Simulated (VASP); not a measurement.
# Ag2O: molecular dynamics, part 2 of 3

How do the atoms of Ag2O move at these temperatures? The start is a cell from a database of measured crystal structures.

VASP 6.6.1; PBE with D3(BJ); plane waves and PAW (Ag, O).

So far. Step 2 (Relax the host): The run ended after 2 ionic steps, 0.015 eV below its first step, once forces and stress met EDIFFG = -0.02.

The database entry behind the starting cell is an old determination (1922), so it need not match the best structure at ambient conditions.

## Step 3: Molecular dynamics

System of this step: Ag2O. It takes space group Pn-3m (No. 224, cubic). Conventional cell: a = 4.757 Å, b = 4.757 Å, c = 4.757 Å, α = 90.00°, β = 90.00°, γ = 90.00°. Ag has 2 O at 2.06 Å nearest. Nearest to O lie 4 Ag at 2.06 Å. Farther neighbours and most contacts between anions are not listed.

Few k-points, a looser threshold and, at fixed cell, a modest cutoff make many steps affordable, at some cost in the accuracy of forces and more in that of pressure. The electronic smearing is set to the highest ionic temperature of the stage, and to no less than 300 K.

The input, INCAR:

```
SYSTEM = Ag2O
PREC = Normal
ENCUT = 340
EDIFF = 1E-04
NELM = 120
ISMEAR = -1
SIGMA = 0.0776
LREAL = Auto
ALGO = VeryFast
GGA = PE
IVDW = 12
NBANDS = 138
LWAVE = .FALSE.
LCHARG = .FALSE.
NCORE = 4
IBRION = 0
NSW = 180
POTIM = 1
TEBEG = 300
TEEND = 900
ISYM = 0
ISIF = 2
NELMIN = 4
MAXMIX = 40
NBLOCK = 5
RANDOM_SEED = 287688 0 0
NWRITE = 1
MDALGO = 0
SMASS = -1
```

The input, POSCAR:

```
Ag2O
1.0
   -4.7565278318      4.7565278318      4.7565278318
    4.7565278318     -4.7565278318      4.7565278318
    4.7565278318      4.7565278318     -4.7565278318
Ag O
16 8
Direct
    0.5000000000      0.7500000000      0.5000000000
    0.0000000000      0.2500000000      0.5000000000
    0.0000000000      0.7500000000      0.0000000000
    0.5000000000      0.2500000000      0.0000000000
    0.5000000000      0.5000000000      0.7500000000
    0.0000000000      0.0000000000      0.7500000000
    0.0000000000      0.5000000000      0.2500000000
    0.5000000000      0.0000000000      0.2500000000
    0.7500000000      0.5000000000      0.5000000000
    0.2500000000      0.0000000000      0.5000000000
    0.2500000000      0.5000000000      0.0000000000
    0.7500000000      0.0000000000      0.0000000000
    0.2500000000      0.2500000000      0.2500000000
    0.7500000000      0.7500000000      0.2500000000
    0.7500000000      0.2500000000      0.7500000000
    0.2500000000      0.7500000000      0.7500000000
    0.5000000000      0.5000000000      0.5000000000
    0.0000000000      0.0000000000      0.5000000000
    0.0000000000      0.5000000000      0.0000000000
    0.5000000000      0.0000000000      0.0000000000
    0.0000000000      0.0000000000      0.0000000000
    0.5000000000      0.5000000000      0.0000000000
    0.5000000000      0.0000000000      0.5000000000
    0.0000000000      0.5000000000      0.5000000000
```

The input, KPOINTS:

```
Automatic mesh
0
Gamma
2 2 2
0 0 0
```

The projector-augmented-wave data sets are Ag and O (PBE family, release 64).

Run with:

```console
$ mpirun -np 4 vasp_std
```

What it wrote:

```text
[banner, memory and clock lines left out]
running    4 mpi-ranks, on    1 nodes
 distrk:  each k-point on    4 cores,    1 groups
 distr:  one band on    4 cores,    1 groups

 POSCAR found type information on POSCAR AgO
 POSCAR found :  2 types and      24 ions
 LDA part: xc-table for (Slater+PW92), standard interpolation
 POSCAR, INCAR and KPOINTS ok, starting setup
 FFT: planning ... GRIDC
 FFT: planning ... GRID_SOFT
 FFT: planning ... GRID
 WAVECAR not read
 prediction of wavefunctions initialized - no I/O
 entering main loop
       N       E                     dE             d eps       ncg     rms          rms(c)
RMM:   1     0.209514420256E+04    0.20951E+04   -0.73613E+04  1104   0.996E+02
RMM:   2     0.502050035666E+03   -0.15931E+04   -0.17989E+04  1104   0.290E+02
RMM:   3     0.866547477174E+02   -0.41540E+03   -0.43888E+03  1104   0.130E+02
RMM:   4    -0.489958468768E+02   -0.13565E+03   -0.10486E+03  1104   0.704E+01
RMM:   5    -0.874285754059E+02   -0.38433E+02   -0.27539E+02  1104   0.349E+01
RMM:   6    -0.975087148976E+02   -0.10080E+02   -0.77194E+01  1104   0.176E+01
RMM:   7    -0.100248294034E+03   -0.27396E+01   -0.22671E+01  1104   0.913E+00
RMM:   8    -0.101056959587E+03   -0.80867E+00   -0.67871E+00  1104   0.470E+00
RMM:   9    -0.101304022138E+03   -0.24706E+00   -0.22498E+00  2228   0.245E+00
RMM:  10    -0.101375444850E+03   -0.71423E-01   -0.69701E-01  2237   0.108E+00
RMM:  11    -0.101385908032E+03   -0.10463E-01   -0.95659E-02  2252   0.480E-01
RMM:  12    -0.101388752190E+03   -0.28442E-02   -0.28709E-02  2197   0.223E-01    0.396E+01
RMM:  13    -0.880816105031E+02    0.13307E+02   -0.75885E+01  3991   0.191E+01    0.283E+01
RMM:  14    -0.863734026067E+02    0.17082E+01   -0.65064E+00  3469   0.575E+00    0.161E+01
RMM:  15    -0.861578934787E+02    0.21551E+00   -0.21154E-01  2393   0.145E+00    0.274E-01
RMM:  16    -0.861581086848E+02   -0.21521E-03   -0.58389E-03  2208   0.240E-01    0.139E-01
RMM:  17    -0.861587233550E+02   -0.61467E-03   -0.99704E-04  2043   0.984E-02    0.676E-02
RMM:  18    -0.861588341330E+02   -0.11078E-03   -0.19081E-04  1374   0.372E-02    0.260E-02
RMM:  19    -0.861588420335E+02   -0.79005E-05   -0.49436E-05  1250   0.150E-02
      1 T=   303. E= -.92800421E+02 F= -.93702230E+02 E0= -.93677154E+02  EK= 0.90181E+00 SP= 0.00E+00 SK= 0.00E+00
 bond charge predicted
       N       E                     dE             d eps       ncg     rms          rms(c)
RMM:   1    -0.861459833445E+02    0.12851E-01   -0.29483E+00  2208   0.460E+00    0.377E-01
RMM:   2    -0.861544165353E+02   -0.84332E-02   -0.11374E-01  2208   0.123E+00    0.236E-01
RMM:   3    -0.861555618694E+02   -0.11453E-02   -0.12504E-02  2208   0.347E-01    0.120E-01
RMM:   4    -0.861556480831E+02   -0.86214E-04   -0.17815E-03  2160   0.132E-01    0.507E-02
RMM:   5    -0.861556727138E+02   -0.24631E-04   -0.43125E-04  1579   0.561E-02
      2 T=   302. E= -.92800798E+02 F= -.93699063E+02 E0= -.93673985E+02  EK= 0.89827E+00 SP= 0.00E+00 SK= 0.00E+00
[... from here on, the cycles between the ionic steps are left out ...]
      4 T=   294. E= -.92801156E+02 F= -.93673760E+02 E0= -.93648664E+02  EK= 0.87260E+00 SP= 0.00E+00 SK= 0.00E+00
      7 T=   310. E= -.92674546E+02 F= -.93595177E+02 E0= -.93570023E+02  EK= 0.92063E+00 SP= 0.00E+00 SK= 0.00E+00
     10 T=   272. E= -.92674282E+02 F= -.93484418E+02 E0= -.93459185E+02  EK= 0.81014E+00 SP= 0.00E+00 SK= 0.00E+00
     13 T=   311. E= -.92442806E+02 F= -.93366510E+02 E0= -.93341189E+02  EK= 0.92370E+00 SP= 0.00E+00 SK= 0.00E+00
     16 T=   353. E= -.92227751E+02 F= -.93278211E+02 E0= -.93252810E+02  EK= 0.10505E+01 SP= 0.00E+00 SK= 0.00E+00
     19 T=   341. E= -.92226359E+02 F= -.93239264E+02 E0= -.93213800E+02  EK= 0.10129E+01 SP= 0.00E+00 SK= 0.00E+00
     22 T=   374. E= -.92147760E+02 F= -.93260624E+02 E0= -.93235126E+02  EK= 0.11129E+01 SP= 0.00E+00 SK= 0.00E+00
     25 T=   395. E= -.92147959E+02 F= -.93321541E+02 E0= -.93296038E+02  EK= 0.11736E+01 SP= 0.00E+00 SK= 0.00E+00
     28 T=   402. E= -.92195320E+02 F= -.93389285E+02 E0= -.93363789E+02  EK= 0.11940E+01 SP= 0.00E+00 SK= 0.00E+00
     31 T=   403. E= -.92237894E+02 F= -.93437004E+02 E0= -.93411505E+02  EK= 0.11991E+01 SP= 0.00E+00 SK= 0.00E+00
     34 T=   407. E= -.92237876E+02 F= -.93448419E+02 E0= -.93422883E+02  EK= 0.12105E+01 SP= 0.00E+00 SK= 0.00E+00
     37 T=   415. E= -.92185266E+02 F= -.93420171E+02 E0= -.93394541E+02  EK= 0.12349E+01 SP= 0.00E+00 SK= 0.00E+00
     40 T=   394. E= -.92185249E+02 F= -.93355753E+02 E0= -.93329960E+02  EK= 0.11705E+01 SP= 0.00E+00 SK= 0.00E+00
     43 T=   415. E= -.92028985E+02 F= -.93262294E+02 E0= -.93236263E+02  EK= 0.12333E+01 SP= 0.00E+00 SK= 0.00E+00
     46 T=   453. E= -.91807277E+02 F= -.93155036E+02 E0= -.93128711E+02  EK= 0.13478E+01 SP= 0.00E+00 SK= 0.00E+00
     49 T=   416. E= -.91805299E+02 F= -.93041322E+02 E0= -.93014650E+02  EK= 0.12360E+01 SP= 0.00E+00 SK= 0.00E+00
     52 T=   460. E= -.91577427E+02 F= -.92945848E+02 E0= -.92918831E+02  EK= 0.13684E+01 SP= 0.00E+00 SK= 0.00E+00
     55 T=   438. E= -.91577372E+02 F= -.92879642E+02 E0= -.92852304E+02  EK= 0.13023E+01 SP= 0.00E+00 SK= 0.00E+00
     58 T=   483. E= -.91420030E+02 F= -.92855204E+02 E0= -.92827594E+02  EK= 0.14352E+01 SP= 0.00E+00 SK= 0.00E+00
     61 T=   503. E= -.91372300E+02 F= -.92868709E+02 E0= -.92840881E+02  EK= 0.14964E+01 SP= 0.00E+00 SK= 0.00E+00
     64 T=   515. E= -.91372561E+02 F= -.92904876E+02 E0= -.92876859E+02  EK= 0.15323E+01 SP= 0.00E+00 SK= 0.00E+00
     67 T=   523. E= -.91383953E+02 F= -.92939944E+02 E0= -.92911740E+02  EK= 0.15560E+01 SP= 0.00E+00 SK= 0.00E+00
     70 T=   528. E= -.91384057E+02 F= -.92952378E+02 E0= -.92923954E+02  EK= 0.15683E+01 SP= 0.00E+00 SK= 0.00E+00
     73 T=   530. E= -.91353748E+02 F= -.92930652E+02 E0= -.92901949E+02  EK= 0.15769E+01 SP= 0.00E+00 SK= 0.00E+00
     76 T=   553. E= -.91229951E+02 F= -.92875010E+02 E0= -.92845966E+02  EK= 0.16451E+01 SP= 0.00E+00 SK= 0.00E+00
     79 T=   526. E= -.91229426E+02 F= -.92791853E+02 E0= -.92762406E+02  EK= 0.15624E+01 SP= 0.00E+00 SK= 0.00E+00
     82 T=   559. E= -.91034863E+02 F= -.92697503E+02 E0= -.92667627E+02  EK= 0.16626E+01 SP= 0.00E+00 SK= 0.00E+00
     85 T=   527. E= -.91034770E+02 F= -.92601265E+02 E0= -.92570954E+02  EK= 0.15665E+01 SP= 0.00E+00 SK= 0.00E+00
     88 T=   567. E= -.90826259E+02 F= -.92511102E+02 E0= -.92480382E+02  EK= 0.16848E+01 SP= 0.00E+00 SK= 0.00E+00
     91 T=   603. E= -.90634314E+02 F= -.92428023E+02 E0= -.92396948E+02  EK= 0.17937E+01 SP= 0.00E+00 SK= 0.00E+00
     94 T=   576. E= -.90633489E+02 F= -.92345460E+02 E0= -.92314081E+02  EK= 0.17120E+01 SP= 0.00E+00 SK= 0.00E+00
     97 T=   611. E= -.90449291E+02 F= -.92266373E+02 E0= -.92234752E+02  EK= 0.18171E+01 SP= 0.00E+00 SK= 0.00E+00
    100 T=   585. E= -.90449289E+02 F= -.92188935E+02 E0= -.92157113E+02  EK= 0.17396E+01 SP= 0.00E+00 SK= 0.00E+00
    103 T=   622. E= -.90272208E+02 F= -.92121115E+02 E0= -.92089114E+02  EK= 0.18489E+01 SP= 0.00E+00 SK= 0.00E+00
    106 T=   653. E= -.90125516E+02 F= -.92067874E+02 E0= -.92035693E+02  EK= 0.19424E+01 SP= 0.00E+00 SK= 0.00E+00
    109 T=   640. E= -.90125173E+02 F= -.92027303E+02 E0= -.91994916E+02  EK= 0.19021E+01 SP= 0.00E+00 SK= 0.00E+00
    112 T=   666. E= -.90012121E+02 F= -.91991540E+02 E0= -.91958915E+02  EK= 0.19794E+01 SP= 0.00E+00 SK= 0.00E+00
    115 T=   649. E= -.90012289E+02 F= -.91942787E+02 E0= -.91909893E+02  EK= 0.19305E+01 SP= 0.00E+00 SK= 0.00E+00
    118 T=   667. E= -.89879043E+02 F= -.91862831E+02 E0= -.91829655E+02  EK= 0.19838E+01 SP= 0.00E+00 SK= 0.00E+00
    121 T=   703. E= -.89650168E+02 F= -.91741177E+02 E0= -.91707726E+02  EK= 0.20910E+01 SP= 0.00E+00 SK= 0.00E+00
    124 T=   647. E= -.89648562E+02 F= -.91573422E+02 E0= -.91539699E+02  EK= 0.19249E+01 SP= 0.00E+00 SK= 0.00E+00
    127 T=   699. E= -.89308920E+02 F= -.91387709E+02 E0= -.91353727E+02  EK= 0.20788E+01 SP= 0.00E+00 SK= 0.00E+00
    130 T=   642. E= -.89308538E+02 F= -.91216054E+02 E0= -.91181836E+02  EK= 0.19075E+01 SP= 0.00E+00 SK= 0.00E+00
    133 T=   714. E= -.88980270E+02 F= -.91102625E+02 E0= -.91068243E+02  EK= 0.21224E+01 SP= 0.00E+00 SK= 0.00E+00
    136 T=   753. E= -.88823038E+02 F= -.91062697E+02 E0= -.91028292E+02  EK= 0.22397E+01 SP= 0.00E+00 SK= 0.00E+00
    139 T=   758. E= -.88823269E+02 F= -.91077273E+02 E0= -.91043017E+02  EK= 0.22540E+01 SP= 0.00E+00 SK= 0.00E+00
    142 T=   773. E= -.88808891E+02 F= -.91107794E+02 E0= -.91073819E+02  EK= 0.22989E+01 SP= 0.00E+00 SK= 0.00E+00
    145 T=   779. E= -.88808927E+02 F= -.91124594E+02 E0= -.91090922E+02  EK= 0.23157E+01 SP= 0.00E+00 SK= 0.00E+00
    148 T=   784. E= -.88785797E+02 F= -.91115572E+02 E0= -.91082091E+02  EK= 0.23298E+01 SP= 0.00E+00 SK= 0.00E+00
    151 T=   803. E= -.88693056E+02 F= -.91081364E+02 E0= -.91047876E+02  EK= 0.23883E+01 SP= 0.00E+00 SK= 0.00E+00
    154 T=   785. E= -.88692867E+02 F= -.91025583E+02 E0= -.90991868E+02  EK= 0.23327E+01 SP= 0.00E+00 SK= 0.00E+00
    157 T=   811. E= -.88540767E+02 F= -.90952514E+02 E0= -.90918410E+02  EK= 0.24117E+01 SP= 0.00E+00 SK= 0.00E+00
    160 T=   782. E= -.88540769E+02 F= -.90864309E+02 E0= -.90829751E+02  EK= 0.23235E+01 SP= 0.00E+00 SK= 0.00E+00
    163 T=   814. E= -.88344754E+02 F= -.90764784E+02 E0= -.90729819E+02  EK= 0.24200E+01 SP= 0.00E+00 SK= 0.00E+00
    166 T=   853. E= -.88124720E+02 F= -.90661678E+02 E0= -.90626442E+02  EK= 0.25370E+01 SP= 0.00E+00 SK= 0.00E+00
    169 T=   821. E= -.88123786E+02 F= -.90563351E+02 E0= -.90528016E+02  EK= 0.24396E+01 SP= 0.00E+00 SK= 0.00E+00
    172 T=   862. E= -.87921773E+02 F= -.90485008E+02 E0= -.90449750E+02  EK= 0.25632E+01 SP= 0.00E+00 SK= 0.00E+00
    175 T=   845. E= -.87921737E+02 F= -.90434820E+02 E0= -.90399780E+02  EK= 0.25131E+01 SP= 0.00E+00 SK= 0.00E+00
    178 T=   884. E= -.87789656E+02 F= -.90418795E+02 E0= -.90384073E+02  EK= 0.26291E+01 SP= 0.00E+00 SK= 0.00E+00
    179 T=   885. E= -.87789604E+02 F= -.90420840E+02 E0= -.90386241E+02  EK= 0.26312E+01 SP= 0.00E+00 SK= 0.00E+00
Information: wavefunction orthogonal band  138  0.8978
Information: wavefunction orthogonal band  137  0.8708
Information: wavefunction orthogonal band  137  0.8478
Information: wavefunction orthogonal band  138  0.8889
 bond charge predicted
 prediction of wavefunctions
       N       E                     dE             d eps       ncg     rms          rms(c)
RMM:   1    -0.828803051136E+02   -0.57143E-02   -0.37043E-03  2150   0.965E-02    0.613E-03
RMM:   2    -0.828803320913E+02   -0.26978E-04   -0.38479E-04  1517   0.356E-02    0.159E-03
RMM:   3    -0.828803385221E+02   -0.64308E-05   -0.65936E-05  1205   0.141E-02    0.121E-03
RMM:   4    -0.828803395890E+02   -0.10669E-05   -0.10751E-05   663   0.681E-03
    180 T=   887. E= -.87789604E+02 F= -.90426593E+02 E0= -.90392122E+02  EK= 0.26370E+01 SP= 0.00E+00 SK= 0.00E+00
Information: wavefunction orthogonal band  136  0.8633
Information: wavefunction orthogonal band  136  0.8693
Information: wavefunction orthogonal band  135  0.8989
Information: wavefunction orthogonal band  137  0.8713
 bond charge predicted
 prediction of wavefunctions
 wavefunctions rotated
```

The job ended after 40 min (4 MPI ranks of Intel Xeon Platinum 8259CL at 2.50GHz (Skylake/Cascade Lake), shared host; peak memory 1.1 GiB).

(Continued in part 3 of 3.)

[Lines on the potential files, build, host, timing and source positions are cut from VASP's logs without a mark.]

[Logs are printed without paths, hosts, clocks, repeated set-up lines and the standing remarks that a program may print on its own settings, such as how far it seeks lower states.]

[Hosts, paths, dates, database ids (printed as entryN), source tags and the programs' standing remarks are cut or masked in the printed files.]

[Runs that stopped without an error message from VASP are left out.]
